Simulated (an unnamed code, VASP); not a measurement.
# ZnGa2O4 in two plane-wave programs

Wanted: the spread between two codes on one cell, functional and k mesh. The cell is taken from a series of runs on this material, whose earlier steps may have relaxed or scaled it; both programs get it as it stands.

Method: plane waves, with VASP 6.6.1 beside it; relaxation of cell and atoms at r2SCAN, in the unnamed code.

## 1. The starting structure

It takes space group Fd-3m (No. 227, cubic). The conventional cell has a = 8.342 Å, b = 8.342 Å, c = 8.342 Å, α = 90.00°, β = 90.00°, γ = 90.00°. Nearest to Zn lie 4 O at 1.97 Å. Ga has 6 O at 1.99 Å nearest. O has 1 Zn at 1.97 Å and 3 Ga at 1.99 Å nearest. Farther neighbours and most contacts between anions are not listed.

Coordinates:

```cif
data_structure
_symmetry_space_group_name_H-M 'P 1'
_symmetry_Int_Tables_number 1
_cell_length_a 5.8990
_cell_length_b 5.8990
_cell_length_c 5.8990
_cell_angle_alpha 60.000
_cell_angle_beta 60.000
_cell_angle_gamma 60.000
_cell_volume 145.15
loop_
_atom_site_label
_atom_site_type_symbol
_atom_site_fract_x
_atom_site_fract_y
_atom_site_fract_z
_atom_site_occupancy
Zn1 Zn 0.50000 0.50000 0.50000 1
Zn2 Zn 0.75000 0.75000 0.75000 1
Ga3 Ga 0.12500 0.12500 0.62500 1
Ga4 Ga 0.12500 0.62500 0.12500 1
Ga5 Ga 0.62500 0.12500 0.12500 1
Ga6 Ga 0.12500 0.12500 0.12500 1
O7 O 0.88651 0.34048 0.88651 1
O8 O 0.36349 0.36349 0.90952 1
O9 O 0.36349 0.36349 0.36349 1
O10 O 0.90952 0.36349 0.36349 1
O11 O 0.88651 0.88651 0.88651 1
O12 O 0.34048 0.88651 0.88651 1
O13 O 0.36349 0.90952 0.36349 1
O14 O 0.88651 0.88651 0.34048 1
```

## 2. The unnamed code: relaxation of cell and atoms, r2SCAN

The unnamed code runs on its default PAW (the set named soft_2) files.

The relaxed volume is the usual yardstick between codes: its relative difference is about their pressure difference at one cell divided by the bulk modulus.

File input.yaml:

```yaml
crystal:
  lattice:
    - [0.0, 4.1711888808, 4.1711888808]
    - [4.1711888808, 0.0, 4.1711888808]
    - [4.1711888808, 4.1711888808, 0.0]
  atoms:
    - { symbol: Zn, position: [0.5, 0.5, 0.5] }
    - { symbol: Zn, position: [0.75, 0.75, 0.75] }
    - { symbol: Ga, position: [0.125, 0.125, 0.625] }
    - { symbol: Ga, position: [0.125, 0.625, 0.125] }
    - { symbol: Ga, position: [0.625, 0.125, 0.125] }
    - { symbol: Ga, position: [0.125, 0.125, 0.125] }
    - { symbol: O, position: [0.88650551, 0.34048347, 0.88650551] }
    - { symbol: O, position: [0.36349449, 0.36349449, 0.90951653] }
    - { symbol: O, position: [0.36349449, 0.36349449, 0.36349449] }
    - { symbol: O, position: [0.90951653, 0.36349449, 0.36349449] }
    - { symbol: O, position: [0.88650551, 0.88650551, 0.88650551] }
    - { symbol: O, position: [0.34048347, 0.88650551, 0.88650551] }
    - { symbol: O, position: [0.36349449, 0.90951653, 0.36349449] }
    - { symbol: O, position: [0.88650551, 0.88650551, 0.34048347] }
kpoints:
  mp_grid: { grid: [4, 4, 4] }
hamiltonian:
  xc: r2scan
scf:
  occupations: { method: gaussian, width: 0.02 }
output:
  forces: true
  stress: true
  eigenvalues: true
relax:
  adjacent_minimum: "off"
  f_tol: 0.005
  max_steps: 60
  cell: { stress_tol: 0.03 }
```

Command:

```console
$ dft run input.yaml --threads 8 --pin off --max-ram 16384MiB --backend cpu --events-out ev --progress --plain --runs-dir out
```

Numbers of over 12 decimals in the logs are rounded to 6 here.

What it wrote:

```text
Engine: dft, aarch64-unknown-linux-gnu
Pseudopotentials: kind: paw
Pseudopotential: Zn, paw, valence charge 12, recommended cutoff 500 eV (meta_gga), Zn.paw
Pseudopotential: Ga, paw, valence charge 13, recommended cutoff 500 eV (meta_gga), Ga.paw
Pseudopotential: O, paw, valence charge 6, recommended cutoff 500 eV (meta_gga), O.paw
Functional definition: r2SCAN
  parameter k0 = 0.174
  parameter k1 = 0.065
  parameter a1 = 4.9479
  exchange = r2scan_x(k0 = k0, k1 = k1, a1 = a1)
  correlation = r2scan_c
Crystal: 14 atoms, lattice volume = 145.148 Å³
Basis set: ecut = 500 eV, 3695 PW (Γ), exchange–correlation on 180×180×180 points (64 copies of the dense FFT grid, shifted against one another)
Bands: 76, of which v1, the nominal top of the filled ones, is band 62 counted from 1 (61 counted from 0)
Symmetry: 48 space group operations
Space group: Fd-3m (ITA 227), of the structure as read, at distance tolerance 5.3e-5 Å
k-points: 8 of 64
Non-local potential: Zn, projectors of the file, l = 0: 2, l = 1: 2, l = 2: 3, l = 3: 1
Non-local potential: Ga, projectors of the file, l = 0: 2, l = 1: 2, l = 2: 3, l = 3: 1
Non-local potential: O, projectors of the file, l = 0: 2, l = 1: 2, l = 2: 1
PAW form: soft (Blöchl's): semilocal exchange-correlation on the pseudo side does not see the compensation charge
PAW frozen core: Zn, regenerated for the run's functional (the file was generated under x = pbe(κ = 0.804, μ = 0.219515), c = pbe(β = 0.066725))
PAW frozen core: Ga, regenerated for the run's functional (the file was generated under x = pbe(κ = 0.804, μ = 0.219515), c = pbe(β = 0.066725))
PAW frozen core: O, regenerated for the run's functional (the file was generated under x = pbe(κ = 0.804, μ = 0.219515), c = pbe(β = 0.066725))
PAW one-centre angular grid: Zn, 590 points (default); XC on 261 of its mesh's 2673 points in the sphere
PAW one-centre angular grid: Ga, 590 points (default); XC on 160 Gauss nodes
PAW one-centre angular grid: O, 302 points (default); XC on 160 Gauss nodes
Initial density: superposition of atomic densities (neutral atoms: chi_scale 0, normalization atom), corrected by the library's trained network
Initial wavefunctions: pseudopotential atomic-orbital guess
Functional: x = r2scan, c = r2scan; τ floored in thin density (d = 2e-4 eV/Å³)
SCF iter   1: F=—  HF=-26368.206612 eV  |F-HF|=—  |Δ(HF+E_count)|=         —  Δρ=1.62e-2  dr2=1.69e-1  dr2_τ=4.78e-1  ethr=1.77e-3  ⟨swp⟩=6.4  Hψ=2309  notcnv=0  defer=11
preconditioner: auto → Resta (q_TF=auto, 2.658 Å⁻¹)  ε∞=4.7  [insulator: Δε(μ)=3.227 eV  Ē_g=17.774 eV  σ=0.020 eV  W_gap=1.00  n_scr=58 (ndim 8)  ℏωp=34.3 eV  f_vac=0.024  D(μ)=0.00/eV (n_scr^D=0)  ε∞_Penn≈4.7]
SCF iter   2: F=—  HF=-26368.453850 eV  |F-HF|=—  |Δ(HF+E_count)|=   2.47e-1  Δρ=6.61e-3  dr2=3.83e-2  dr2_τ=1.54e-3  ethr=1.36e-4  ⟨swp⟩=3.0  Hψ=1303  notcnv=0  defer=51
SCF iter   3: F=—  HF=-26368.450002 eV  |F-HF|=—  |Δ(HF+E_count)|=   3.85e-3  Δρ=4.43e-3  dr2=1.19e-2  dr2_τ=7.96e-4  ethr=3.09e-5  ⟨swp⟩=2.0  Hψ=887  notcnv=0  defer=51
SCF iter   4: F=—  HF=-26368.449340 eV  |F-HF|=—  |Δ(HF+E_count)|=   6.62e-4  Δρ=6.33e-4  dr2=2.52e-4  dr2_τ=6.26e-5  ethr=9.58e-6  ⟨swp⟩=2.0  Hψ=845  notcnv=0  defer=51
SCF iter   5: F=—  HF=-26368.449354 eV  |F-HF|=—  |Δ(HF+E_count)|=   1.41e-5  Δρ=2.13e-4  dr2=3.84e-5  dr2_τ=5.48e-6  ethr=2.03e-7  ⟨swp⟩=2.0  Hψ=1028  notcnv=0  defer=51
SCF iter   6: F=—  HF=-26368.449454 eV  |F-HF|=—  |Δ(HF+E_count)|=   1.00e-4  Δρ=1.20e-4  dr2=9.19e-6  dr2_τ=1.36e-6  ethr=3.10e-8  ⟨swp⟩=2.0  Hψ=989  notcnv=0  defer=51
SCF iter   7: F=—  HF=-26368.449464 eV  |F-HF|=—  |Δ(HF+E_count)|=   9.28e-6  Δρ=2.28e-5  dr2=6.34e-7  dr2_τ=3.54e-8  ethr=7.41e-9  ⟨swp⟩=2.1  Hψ=808  notcnv=0  defer=51
SCF iter   8: F=-26368.449464 eV  HF=-26368.449464 eV  |F-HF|=1.60e-8  |Δ(HF+E_count)|=   2.49e-7  Δρ=4.72e-6  dr2=1.74e-8  dr2_τ=1.90e-9  ethr=8.06e-11  ⟨swp⟩=11.1  Hψ=2677  notcnv=0
SCF 1 converged in 8 iterations: F = -26368.449464 eV  dr2 = 1.74e-8
  greatest PAW one-centre occupation: 0.997 electrons in one spin orbital (limit 2), on the Ga atom at site 5 (counted from 0), in its partial waves of l = 2
relax step   1: F+E_penalty+E_count = -26368.44946401 eV  Δ(F+E_penalty+E_count) = +0.000e0 eV  max|allowed force component| = 3.743e-2 eV/Å  Δτ_max = 0.0000 Å  P = -1.106 GPa  Ω = 145.148 Å³  (8 SCF iters, dr2 threshold 1.00e-7 eV, accepted)
Crystal: 14 atoms, lattice volume = 144.717 Å³
Initial density: handed on by an earlier stage of this run
Initial wavefunctions: those handed on with the density
iter 1 solved again at ethr=1.87e-7 eV; its pass at ethr=3.10e-3 eV (dr2=2.32e-4 eV) is discarded
SCF iter   1: F=—  HF=-26368.451723 eV  |F-HF|=—  |Δ(HF+E_count)|=         —  Δρ=4.28e-4  dr2=2.29e-4  dr2_τ=8.31e-4  ethr=1.87e-7  ⟨swp⟩=2.2  Hψ=2293  notcnv=0
[...]
Initial wavefunctions: pseudopotential atomic-orbital guess (no wavefunctions were taken with the density)
iter 1 solved again at ethr=5.93e-8 eV; its pass at ethr=3.10e-3 eV (dr2=7.35e-5 eV) is discarded
SCF iter   1: F=—  HF=-26368.452266 eV  |F-HF|=—  |Δ(HF+E_count)|=         —  Δρ=2.37e-5  dr2=3.34e-7  dr2_τ=1.70e-7  ethr=5.93e-8  ⟨swp⟩=3.9  Hψ=4093  notcnv=0
preconditioner: auto → Resta (q_TF=auto, 2.660 Å⁻¹)  ε∞=4.8  [insulator: Δε(μ)=3.237 eV  Ē_g=17.703 eV  σ=0.020 eV  W_gap=1.00  n_scr=58 (ndim 8)  ℏωp=34.4 eV  f_vac=0.027  D(μ)=0.00/eV (n_scr^D=0)  ε∞_Penn≈4.8]
SCF iter   2: F=—  HF=-26368.452353 eV  |F-HF|=—  |Δ(HF+E_count)|=   8.74e-5  Δρ=1.48e-5  dr2=1.07e-7  dr2_τ=1.69e-8  ethr=2.70e-10  ⟨swp⟩=2.0  Hψ=1082  notcnv=0
SCF iter   3: F=—  HF=-26368.452353 eV  |F-HF|=—  |Δ(HF+E_count)|=   1.48e-8  Δρ=6.75e-6  dr2=2.15e-8  dr2_τ=4.11e-9  ethr=8.63e-11  ⟨swp⟩=2.0  Hψ=860  notcnv=0
SCF iter   4: F=—  HF=-26368.452353 eV  |F-HF|=—  |Δ(HF+E_count)|=   6.53e-9  Δρ=1.47e-6  dr2=2.17e-9  dr2_τ=4.33e-10  ethr=1.73e-11  ⟨swp⟩=2.0  Hψ=821  notcnv=0
SCF iter   5: F=—  HF=-26368.452353 eV  |F-HF|=—  |Δ(HF+E_count)|=  2.11e-10  Δρ=4.44e-7  dr2=2.68e-10  dr2_τ=1.38e-11  ethr=1.75e-12  ⟨swp⟩=2.0  Hψ=873  notcnv=0
SCF iter   6: F=—  HF=-26368.452353 eV  |F-HF|=—  |Δ(HF+E_count)|=  2.26e-10  Δρ=1.47e-7  dr2=3.25e-11  dr2_τ=1.15e-12  ethr=1.00e-12  ⟨swp⟩=4.6  Hψ=2203  notcnv=0
SCF iter   7: F=-26368.452353 eV  HF=-26368.452353 eV  |F-HF|=1.46e-11  |Δ(HF+E_count)|=  2.91e-11  Δρ=6.49e-8  dr2=4.71e-12  dr2_τ=1.75e-13  ethr=1.00e-12  ⟨swp⟩=4.0  Hψ=2034  notcnv=0
SCF 4 converged in 7 iterations: F = -26368.452353 eV  dr2 = 4.71e-12
relax step   4: F+E_penalty+E_count = -26368.45235334 eV  Δ(F+E_penalty+E_count) = +6.081e-4 eV  max|allowed force component| = 9.183e-4 eV/Å  Δτ_max = 0.0000 Å  P = +0.003 GPa  Ω = 144.403 Å³  stress off target by 3.01e-3 GPa  SCF on the basis re-selected at this cell (its energy is not comparable with the rows above)  (7 SCF iters)
basis re-selected at this cell: Δ(F+E_penalty+E_count) = +6.081e-4 eV, ΔP = +0.001 GPa vs the last step (what re-selecting the basis moved, of the pressure what is left beyond the Pulay correction that the steps carried, after the strain that the cell walked since its last selection, with what the two solves' SCF thresholds leave and, on support functions, any second-order correction that the steps lacked; it is no m [...]
SCF converged after 7 iterations
Free energy (F): -26368.452353 eV
Harris-Foulkes:  -26368.452353 eV  (|F-HF|=1.46e-11)
Internal energy: -26368.452353 eV  (E = F + TS)
E sigma→0 (E₀):  -26368.452353 eV
Fermi energy:    9.515914 eV
--- Per-component energies (eV) ---
  E_band       = -20.134636
  E_kinetic    = 2142.034853
  E_local      = -12938.835867  (includes V_loc(G=0)·N_el)
  E_nonlocal   = 3375.832858
  E_hartree    = 5711.253545
  E_xc         = -1077.971247
  E_vxc        = -1180.298491  (∫ρ·V_xc dr)
  E_paw        = -13051.724933  (= ΣΔE_a)
  E_vpaw       = -2911.811680  (= ΣTr[D̂ρ^β])
  E_aug_tail   = 0.007818  (compensation charges beyond the density's cutoff)
  E_vtau       = 70.429036  (kinetic-family band-sum trace: ∫τ·v_τ [+ j·A + Jᵃ·Aᵃ] dr)
  E_ewald      = -10525.816335
  E_core_change = -3.233044  (= ΣΔE_core)
  E_smearing   = -0.000000  (= −TS)
  E_closure    = 0.000000  (closes the sum)
  Σ components = -26368.452353   (vs F -26368.452353, Δ=0.00e0)
--- Forces (eV/Å), atoms counted from 1 ---
  atom   1  Zn    -0.00000000    -0.00000000     0.00000000
  atom   2  Zn     0.00000000     0.00000000    -0.00000000
  atom   3  Ga     0.00000000    -0.00000000     0.00000000
  atom   4  Ga     0.00000000     0.00000000    -0.00000000
  atom   5  Ga     0.00000000    -0.00000000    -0.00000000
  atom   6  Ga     0.00000000    -0.00000000     0.00000000
  atom   7  O      0.00091827    -0.00091827     0.00091827
  atom   8  O     -0.00091827    -0.00091827     0.00091827
  atom   9  O      0.00091827     0.00091827     0.00091827
  atom  10  O      0.00091827    -0.00091827    -0.00091827
  atom  11  O     -0.00091827    -0.00091827    -0.00091827
  atom  12  O     -0.00091827     0.00091827     0.00091827
  atom  13  O     -0.00091827     0.00091827    -0.00091827
  atom  14  O      0.00091827     0.00091827    -0.00091827
  max |Σ_I F_I| component: 1.49e-17 eV/Å
--- Stress (GPa, compression-positive) ---
        0.003011      -0.000000      -0.000000
       -0.000000       0.003011       0.000000
       -0.000000      -0.000000       0.003011
  P = ⅓ Tr σ = 0.0030 GPa (0.030 kbar)
--- Band table (eV; the first three rows and the last of 8) ---
  k-point 0: bands = [... 58 lower, 7.6615, 7.7173, 7.7173, 7.7173, 11.1343, 14.7305, 14.7305, 14.7305, ... 10 higher]
  k-point 1: bands = [... 58 lower, 7.6418, 7.6418, 7.7966, 7.7966, 12.2739, 15.0795, 15.3481, 15.3481, ... 10 higher]
  k-point 2: bands = [... 58 lower, 7.6227, 7.6227, 7.8281, 7.8281, 13.9810, 14.1547, 15.8678, 16.3722, ... 10 higher]
  k-point 7: bands = [... 58 lower, 7.2668, 7.2668, 7.6529, 7.6529, 15.2553, 15.2553, 15.4477, 15.4477, ... 10 higher]
--- Relaxed structure (3 steps of the walk, 3 accepted, 1 SCFs on fresh bases) ---
  F+E_penalty+E_count = -26368.45235334 eV   max|allowed force component| = 9.183e-4 eV/Å   (the final SCF, on the basis selected at the relaxed cell)
  cell:  # Å, volume = 144.4029 Å³
    - [0, 4.164044, 4.164044]
    - [4.164044, 0, 4.164044]
    - [4.164044, 4.164044, 0]
  atoms:
    - { symbol: Zn, position: [0.500000, 0.500000, 0.500000] }
    - { symbol: Zn, position: [0.75, 0.75, 0.75] }
    - { symbol: Ga, position: [0.125000, 0.125000, 0.625000] }
    - { symbol: Ga, position: [0.125, 0.625000, 0.125] }
    - { symbol: Ga, position: [0.625000, 0.125, 0.125] }
    - { symbol: Ga, position: [0.125000, 0.125000, 0.125000] }
    - { symbol: O, position: [0.886599, 0.340202, 0.886599] }
    - { symbol: O, position: [0.363401, 0.363401, 0.909798] }
    - { symbol: O, position: [0.363401, 0.363401, 0.363401] }
    - { symbol: O, position: [0.909798, 0.363401, 0.363401] }
    - { symbol: O, position: [0.886599, 0.886599, 0.886599] }
    - { symbol: O, position: [0.340202, 0.886599, 0.886599] }
    - { symbol: O, position: [0.363401, 0.909798, 0.363401] }
    - { symbol: O, position: [0.886599, 0.886599, 0.340202] }
```

It took 20 s on 8 threads of Arm Neoverse N1, shared host; peak memory 1.1 GiB.

In the SCF lines HF is the Harris–Foulkes energy and dr2 the Hartree energy of the density residual, in eV; the loop may stop once dr2 is under the threshold and the program's other checks hold. Hψ counts applications of the Hamiltonian.

(Part 1 of 2 ends here.)

[Lines on the potential files, build, host, timing and source positions are cut from VASP's logs without a mark.]

[Logs are printed without paths, hosts, clocks, repeated set-up lines and the standing remarks that a program may print on its own settings, such as how far it seeks lower states.]

[Hosts, paths, dates, database ids (printed as entryN), source tags and the programs' standing remarks are cut or masked in the printed files.]
